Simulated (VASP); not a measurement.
# KMgH3 (P4/mmm) in VASP: notebook

Runs on KMgH3. Level: r2SCAN. Tasks: single point.

Program: VASP 6.6.1. These are calculated values, not measurements. Logs are shortened: lines on timing, memory, paths and dates and some standing lists are left out, and cuts for length are marked.

### 1 The cell of the first run

Symmetry: P4/mmm, No. 123, tetragonal system. The conventional cell has a = 3.824 Å, b = 3.824 Å, c = 4.025 Å, α = 90.00°, β = 90.00°, γ = 90.00°. K (site symmetry 4/mmm) has 12 H at 2.70 to 2.78 Å and 8 Mg at 3.37 Å within 3.6 Å. Within 2.5 Å of Mg (site symmetry 4/mmm) lie 6 H at 1.91 to 2.01 Å. H (site symmetry mmm) has 2 Mg at 1.91 Å within 2.5 Å. H (site symmetry 4/mmm) has 2 Mg at 2.01 Å within 2.7 Å.

### 2 Single point, r2SCAN (strain -0.050 along x and y, +0.000 along z)

POSCAR

```
KMgH3
1.0
    3.8237500000      0.0000000000      0.0000000000
    0.0000000000      3.8237500000      0.0000000000
    0.0000000000      0.0000000000      4.0250000000
K Mg H
1 1 3
Direct
    0.0000000000      0.0000000000      0.0000000000
    0.5000000000      0.5000000000      0.5000000000
    0.0000000000      0.5000000000      0.5000000000
    0.5000000000      0.0000000000      0.5000000000
    0.5000000000      0.5000000000      0.0000000000
```

INCAR.step1

```
PREC = Accurate
ENCUT = 520
ISMEAR = 0
SIGMA = 0.05
LREAL = False
LASPH = True
NELM = 100
NBANDS = 15
GGA = PE
ALGO = Normal
EDIFF = 1E-4
LWAVE = True
LCHARG = False
```

INCAR.step2

```
PREC = Accurate
ENCUT = 520
EDIFF = 1E-7
ISMEAR = 0
SIGMA = 0.05
LREAL = False
LASPH = True
NELM = 100
ALGO = Normal
ISIF = 2
LWAVE = False
LCHARG = False
METAGGA = R2SCAN
LMIXTAU = True
NBANDS = 15
ISTART = 1
```

KPOINTS

```
Automatic mesh
0
Gamma
  6 6 6
```

Potentials or basis: VASP PAW PBE potentials, release 64 (K_sv, Mg, H).

Launch:

```sh
$ cat potpaw_PBE.64/K_sv/POTCAR potpaw_PBE.64/Mg/POTCAR potpaw_PBE.64/H/POTCAR > POTCAR
$ cp INCAR.step1 INCAR
$ mpirun -np 1 vasp_std > vasp.out
$ cp INCAR.step2 INCAR
$ mpirun -np 1 vasp_std > vasp.out
```

OUTCAR:

```text
PREC = Accurate
   ENCUT = 520
   EDIFF = 1E-7
   ISMEAR = 0
   LREAL = False
   LASPH = True
   NELM = 100
   ISIF = 2
   METAGGA = R2SCAN
   ISTART = 1

 ion  position               nearest neighbor table
   1  0.000  0.000  0.000-   2 3.37   2 3.37   2 3.37   2 3.37   2 3.37   2 3.37   2 3.37   2 3.37

   2  0.500  0.500  0.500-   3 1.91   4 1.91   4 1.91   3 1.91   5 2.01   5 2.01   1 3.37   1 3.37
                             1 3.37   1 3.37   1 3.37   1 3.37   1 3.37   1 3.37
   3  0.000  0.500  0.500-   2 1.91   2 1.91
   4  0.500  0.000  0.500-   2 1.91   2 1.91
   5  0.500  0.500  0.000-   2 2.01   2 2.01

  LATTYP: Found a simple tetragonal cell.
 ALAT       =     3.8237500000
 C/A-ratio  =     1.0526315789

  Lattice vectors:

 A1 = (   3.8237500000,   0.0000000000,   0.0000000000)
 A2 = (   0.0000000000,   3.8237500000,   0.0000000000)
 A3 = (   0.0000000000,   0.0000000000,   4.0250000000)

Analysis of symmetry for initial positions (statically):
=====================================================================
 Subroutine PRICEL returns:
 Original cell was already a primitive cell.

 Routine SETGRP: Setting up the symmetry group for a
 simple tetragonal supercell.

 Subroutine GETGRP returns: Found 16 space group operations
 (whereof 16 operations were pure point group operations)
 out of a pool of 16 trial point group operations.

The static configuration has the point symmetry D_4h.

Analysis of symmetry for dynamics (positions and initial velocities):
=====================================================================
 Subroutine PRICEL returns:
 Original cell was already a primitive cell.

 Routine SETGRP: Setting up the symmetry group for a
 simple tetragonal supercell.

 Subroutine GETGRP returns: Found 16 space group operations
 (whereof 16 operations were pure point group operations)
 out of a pool of 16 trial point group operations.

The dynamic configuration has the point symmetry D_4h.

 Subroutine INISYM returns: Found 16 space group operations
 (whereof 16 operations are pure point group operations),
 and found     1 'primitive' translations

----------------------------------------------------------------------------------------

                                     Primitive cell

  volume of cell :      58.8498

  direct lattice vectors                    reciprocal lattice vectors
     3.823750000  0.000000000  0.000000000     0.261523374  0.000000000  0.000000000
[... 101 lines left out ...]
   TEBEG  =    0.0;   TEEND  =   0.0 temperature during run
   PSTRESS=    0.0 pullay stress
   NELECT =      14.0000    total number of electrons
   NUPDOWN=      -1.0000    fix difference up-down
   EMIN   =  10.00;   EMAX   =-10.00  energy-range for DOS
   EFERMI =   0.00;   METHOD = LEGACY
   ISMEAR =     0;   SIGMA  =   0.05  broadening in eV -4-tet -1-fermi 0-gaus
   EFERMI_NEDOS =   21; number of points for ismear=-14 and -15
   IALGO  =     38    algorithm
   IMIX   =      4    mixing-type and parameters
     AMIX     =   0.40;   BMIX     =  1.00
     AMIX_MAG =   1.60;   BMIX_MAG =  1.00
  volume/ion in A,a.u.               =      11.77        79.43
  Fermi-wavevector in a.u.,A,eV,Ry     =   1.014384  1.916909 14.000064  1.028976
  Thomas-Fermi vector in A             =   2.147609
   LORBIT       =      0    0 simple, 1 ext, 2 COOP (PROOUT), +10 PAW based schemes
   METAGGA = R2SCAN    functional components
   LHFCALC =     F    Hartree Fock is set to
   AEXX    =    0.0000 exact exchange contribution
   IVDW    =     0    specifies the selected vdW correction
   LEPSILON=     F    determine dielectric tensor
   LRPA    =     F    only Hartree local field effects (RPA)
 non-spin polarized calculation
 Gauss-broadening in eV      SIGMA  =   0.05
  energy-cutoff  :      520.00
  volume of cell :       58.85
 maximum number of plane-waves:      1598
   NGX = 15   NGY = 15   NGZ = 15

 number of electron      13.9999997 magnetization

 Free energy of the ion-electron system (eV)
  ---------------------------------------------------
  ext. energy  EPLUGINS =         0.00000000
  ---------------------------------------------------
  free energy    TOTEN  =       -22.25994472 eV

  energy without entropy =      -22.25994472  energy(sigma->0) =      -22.25994472

 E-fermi :   0.0993     XC(G=0):  -9.1017

 val. band max:       -0.1322312783   @ k =   0.0000   0.0000   0.5000
 cond. band min:       3.3245438055   @ k =   0.5000   0.5000   0.5000
 fundamental gap:      3.4567750837
 Fermi energy:         0.0992791160

 k-point     1 :       0.0000    0.0000    0.0000
  band No.  band energies     occupation
      1     -30.1614      2.00000
      2     -12.8753      2.00000
      3     -12.8234      2.00000
      4     -12.8234      2.00000
      5      -5.9727      2.00000
      6      -0.7878      2.00000
      7      -0.5518      2.00000
      8       6.2020      0.00000
      9       7.0303      0.00000
     10       7.0303      0.00000
     11       8.6186      0.00000
     12       9.2943      0.00000
     13       9.8900      0.00000
     14       9.8900      0.00000
[... 401 lines left out ...]
      2     -13.1417      2.00000
      3     -13.0060      2.00000
      4     -12.7782      2.00000
      5      -3.5422      2.00000
      6      -2.4922      2.00000
      7      -1.4821      2.00000
      8       4.7593      0.00000
      9       7.0109      0.00000
     10       7.1630      0.00000
     11       8.1641      0.00000
     12       9.0284      0.00000
     13      10.3401      0.00000
     14      10.4285      0.00000
     15      11.5890      0.00000

 [... further k-points ...]
[... 5 lines left out ...]
  --------------------------------------------------------------------------------------
  -------------------------------------------------------------------------------------
  Total        1.6365686      1.6365686      0.3830180      0.0000000      0.0000000      0.0000000
  in kB       44.5553562     44.5553562     10.4276118      0.0000000      0.0000000      0.0000000
  external PRESSURE =      33.1794414 kB  Pullay stress =       0.0000000 kB

 VOLUME and BASIS-vectors are now :
 -----------------------------------------------------------------------------
  energy-cutoff  :      520.00
  volume of cell :       58.85
      direct lattice vectors                 reciprocal lattice vectors
     3.823750000  0.000000000  0.000000000     0.261523374  0.000000000  0.000000000
     0.000000000  3.823750000  0.000000000     0.000000000  0.261523374  0.000000000
     0.000000000  0.000000000  4.025000000     0.000000000  0.000000000  0.248447205

 POSITION                                       TOTAL-FORCE (eV/Angst)
 -----------------------------------------------------------------------------------
      0.00000      0.00000      0.00000         0.000000      0.000000      0.000000
      1.91187      1.91187      2.01250         0.000000      0.000000      0.000000
      0.00000      1.91187      2.01250         0.000000      0.000000      0.000000
      1.91187      0.00000      2.01250         0.000000      0.000000      0.000000
      1.91187      1.91187      0.00000         0.000000      0.000000      0.000000
 -----------------------------------------------------------------------------------
    total drift:                               -0.000000     -0.000000     -0.000000

  FREE ENERGIE OF THE ION-ELECTRON SYSTEM (eV)
  ---------------------------------------------------
  free  energy   TOTEN  =       -22.2599447240 eV

  energy  without entropy=      -22.2599447240  energy(sigma->0) =      -22.25994472
```

OSZICAR.step1:

```text
N       E                     dE             d eps       ncg     rms          rms(c)
DAV:   1     0.540168495938E+02    0.54017E+02   -0.60091E+03  1200   0.831E+02
DAV:   2    -0.121394992473E+02   -0.66156E+02   -0.62712E+02  1529   0.203E+02
DAV:   3    -0.149610489274E+02   -0.28215E+01   -0.28117E+01  1717   0.330E+01
DAV:   4    -0.150601969008E+02   -0.99148E-01   -0.99134E-01  1614   0.521E+00
DAV:   5    -0.150619494510E+02   -0.17526E-02   -0.17525E-02  1739   0.638E-01    0.669E+00
DAV:   6    -0.141852433403E+02    0.87671E+00   -0.40583E-01  1543   0.397E+00    0.441E+00
DAV:   7    -0.138940571318E+02    0.29119E+00   -0.65279E-01  1543   0.432E+00    0.162E+00
DAV:   8    -0.139031446343E+02   -0.90875E-02   -0.49692E-02  1478   0.168E+00    0.216E-01
DAV:   9    -0.139040934003E+02   -0.94877E-03   -0.25171E-03  1608   0.315E-01    0.125E-01
DAV:  10    -0.139041069953E+02   -0.13595E-04   -0.32993E-04  1432   0.102E-01
   1 F= -.13904107E+02 E0= -.13904107E+02  d E =-.945522E-17
```

Wall time 2 min (1 thread of Intel Xeon Platinum 8259CL at 2.50GHz (Skylake/Cascade Lake), shared host); peak memory 0.19 GiB.

What came out:

```yaml
Free_energy: -22.2599 eV
Pressure: 3.3 GPa
Band_gap_on_the_k_mesh: 3.46 eV, indirect (least direct gap 5.62 eV)
```

Caveat: the cell differs from its parent crystal (strain -0.050 along x and y, +0.000 along z); the PAW data sets were made with another functional, which shifts forces and pressure a little. A k mesh can miss the band edges.

### 3 Single point, r2SCAN (strain -0.025 along x and y, -0.050 along z)

Changes to POSCAR since step 2:

```diff
@@ -2,5 +2,5 @@
 1.0
-    3.8237500000      0.0000000000      0.0000000000
-    0.0000000000      3.8237500000      0.0000000000
-    0.0000000000      0.0000000000      4.0250000000
+    3.9243750000      0.0000000000      0.0000000000
+    0.0000000000      3.9243750000      0.0000000000
+    0.0000000000      0.0000000000      3.8237500000
 K Mg H
```

INCAR.step1

```
PREC = Accurate ; ENCUT = 520
ISMEAR = 0 ; SIGMA = 0.05
LREAL = False ; LASPH = True
NELM = 100 ; NBANDS = 15
GGA = PE ; ALGO = Normal
EDIFF = 1E-4 ; LWAVE = True
LCHARG = False
```

INCAR.step2

```
PREC = Accurate ; ENCUT = 520
EDIFF = 1E-6 ; ISMEAR = 0
SIGMA = 0.05 ; LREAL = False
LASPH = True ; NELM = 100
ALGO = Normal ; ISIF = 2
LWAVE = False ; LCHARG = True
METAGGA = R2SCAN ; LMIXTAU = True
LELF = True ; LVHAR = True
NBANDS = 15 ; ISTART = 1
```

KPOINTS

```
regular mesh
0
Gamma
  6 6 6
```

Potentials or basis: VASP PAW PBE potentials, release 64 (K_sv, Mg, H).

Launch:

```sh
$ cat potpaw_PBE.64/K_sv/POTCAR potpaw_PBE.64/Mg/POTCAR potpaw_PBE.64/H/POTCAR > POTCAR
$ cp INCAR.step1 INCAR
$ mpirun -np 1 vasp_std > vasp.out
$ cp INCAR.step2 INCAR
$ mpirun -np 1 vasp_std > vasp.out
```

Run time: 2.1 min. Hardware: 1 thread of Intel Xeon Platinum 8259CL at 2.50GHz (Skylake/Cascade Lake), shared host; peak memory 0.19 GiB.

Results (log left out):

```
Free energy            : -22.2765 eV
Pressure               : 3.2 GPa
Band gap on the k mesh : 3.47 eV, indirect (least direct gap 5.68 eV)
```

Stress tensor (GPa, compression positive):
```
2.59 0.00 0.00
0.00 2.59 0.00
0.00 0.00 4.37
```

Levels at points of the mesh, in eV from the valence-band top:
| k point | band 3 | band 4 | band 5 | band 6 | band 7 | band 8 | band 9 | band 10 | band 11 | band 12 |
| --- | --- | --- | --- | --- | --- | --- | --- | --- | --- | --- |
| (0.00, 0.00, 0.00) | -12.69 | -12.67 | -5.81 | -0.57 | -0.46 | 6.75 | 6.75 | 7.19 | 8.93 | 9.28 |
| (0.50, 0.00, 0.00) | -12.67 | -12.64 | -3.99 | -2.89 | 0.00 | 6.08 | 6.47 | 6.54 | 9.00 | 10.41 |
| (0.50, 0.50, 0.00) | -12.93 | -12.62 | -3.13 | -1.97 | -1.97 | 4.35 | 7.59 | 7.92 | 7.92 | 9.57 |
| (0.00, 0.00, 0.50) | -12.66 | -12.66 | -3.81 | -2.93 | -0.01 | 6.14 | 6.14 | 6.55 | 8.87 | 10.53 |
| (0.50, 0.00, 0.50) | -12.92 | -12.64 | -2.98 | -2.06 | -1.91 | 4.35 | 7.52 | 7.61 | 7.69 | 9.23 |
| (0.50, 0.50, 0.50) | -12.85 | -12.85 | -2.30 | -2.21 | -2.21 | 3.47 | 6.64 | 6.64 | 6.79 | 11.39 |

Caveat: the cell differs from its parent crystal (strain -0.025 along x and y, -0.050 along z); the PAW data sets were made with another functional, which shifts forces and pressure a little. A k mesh can miss the band edges.

(Continued in part 2 of 2.)
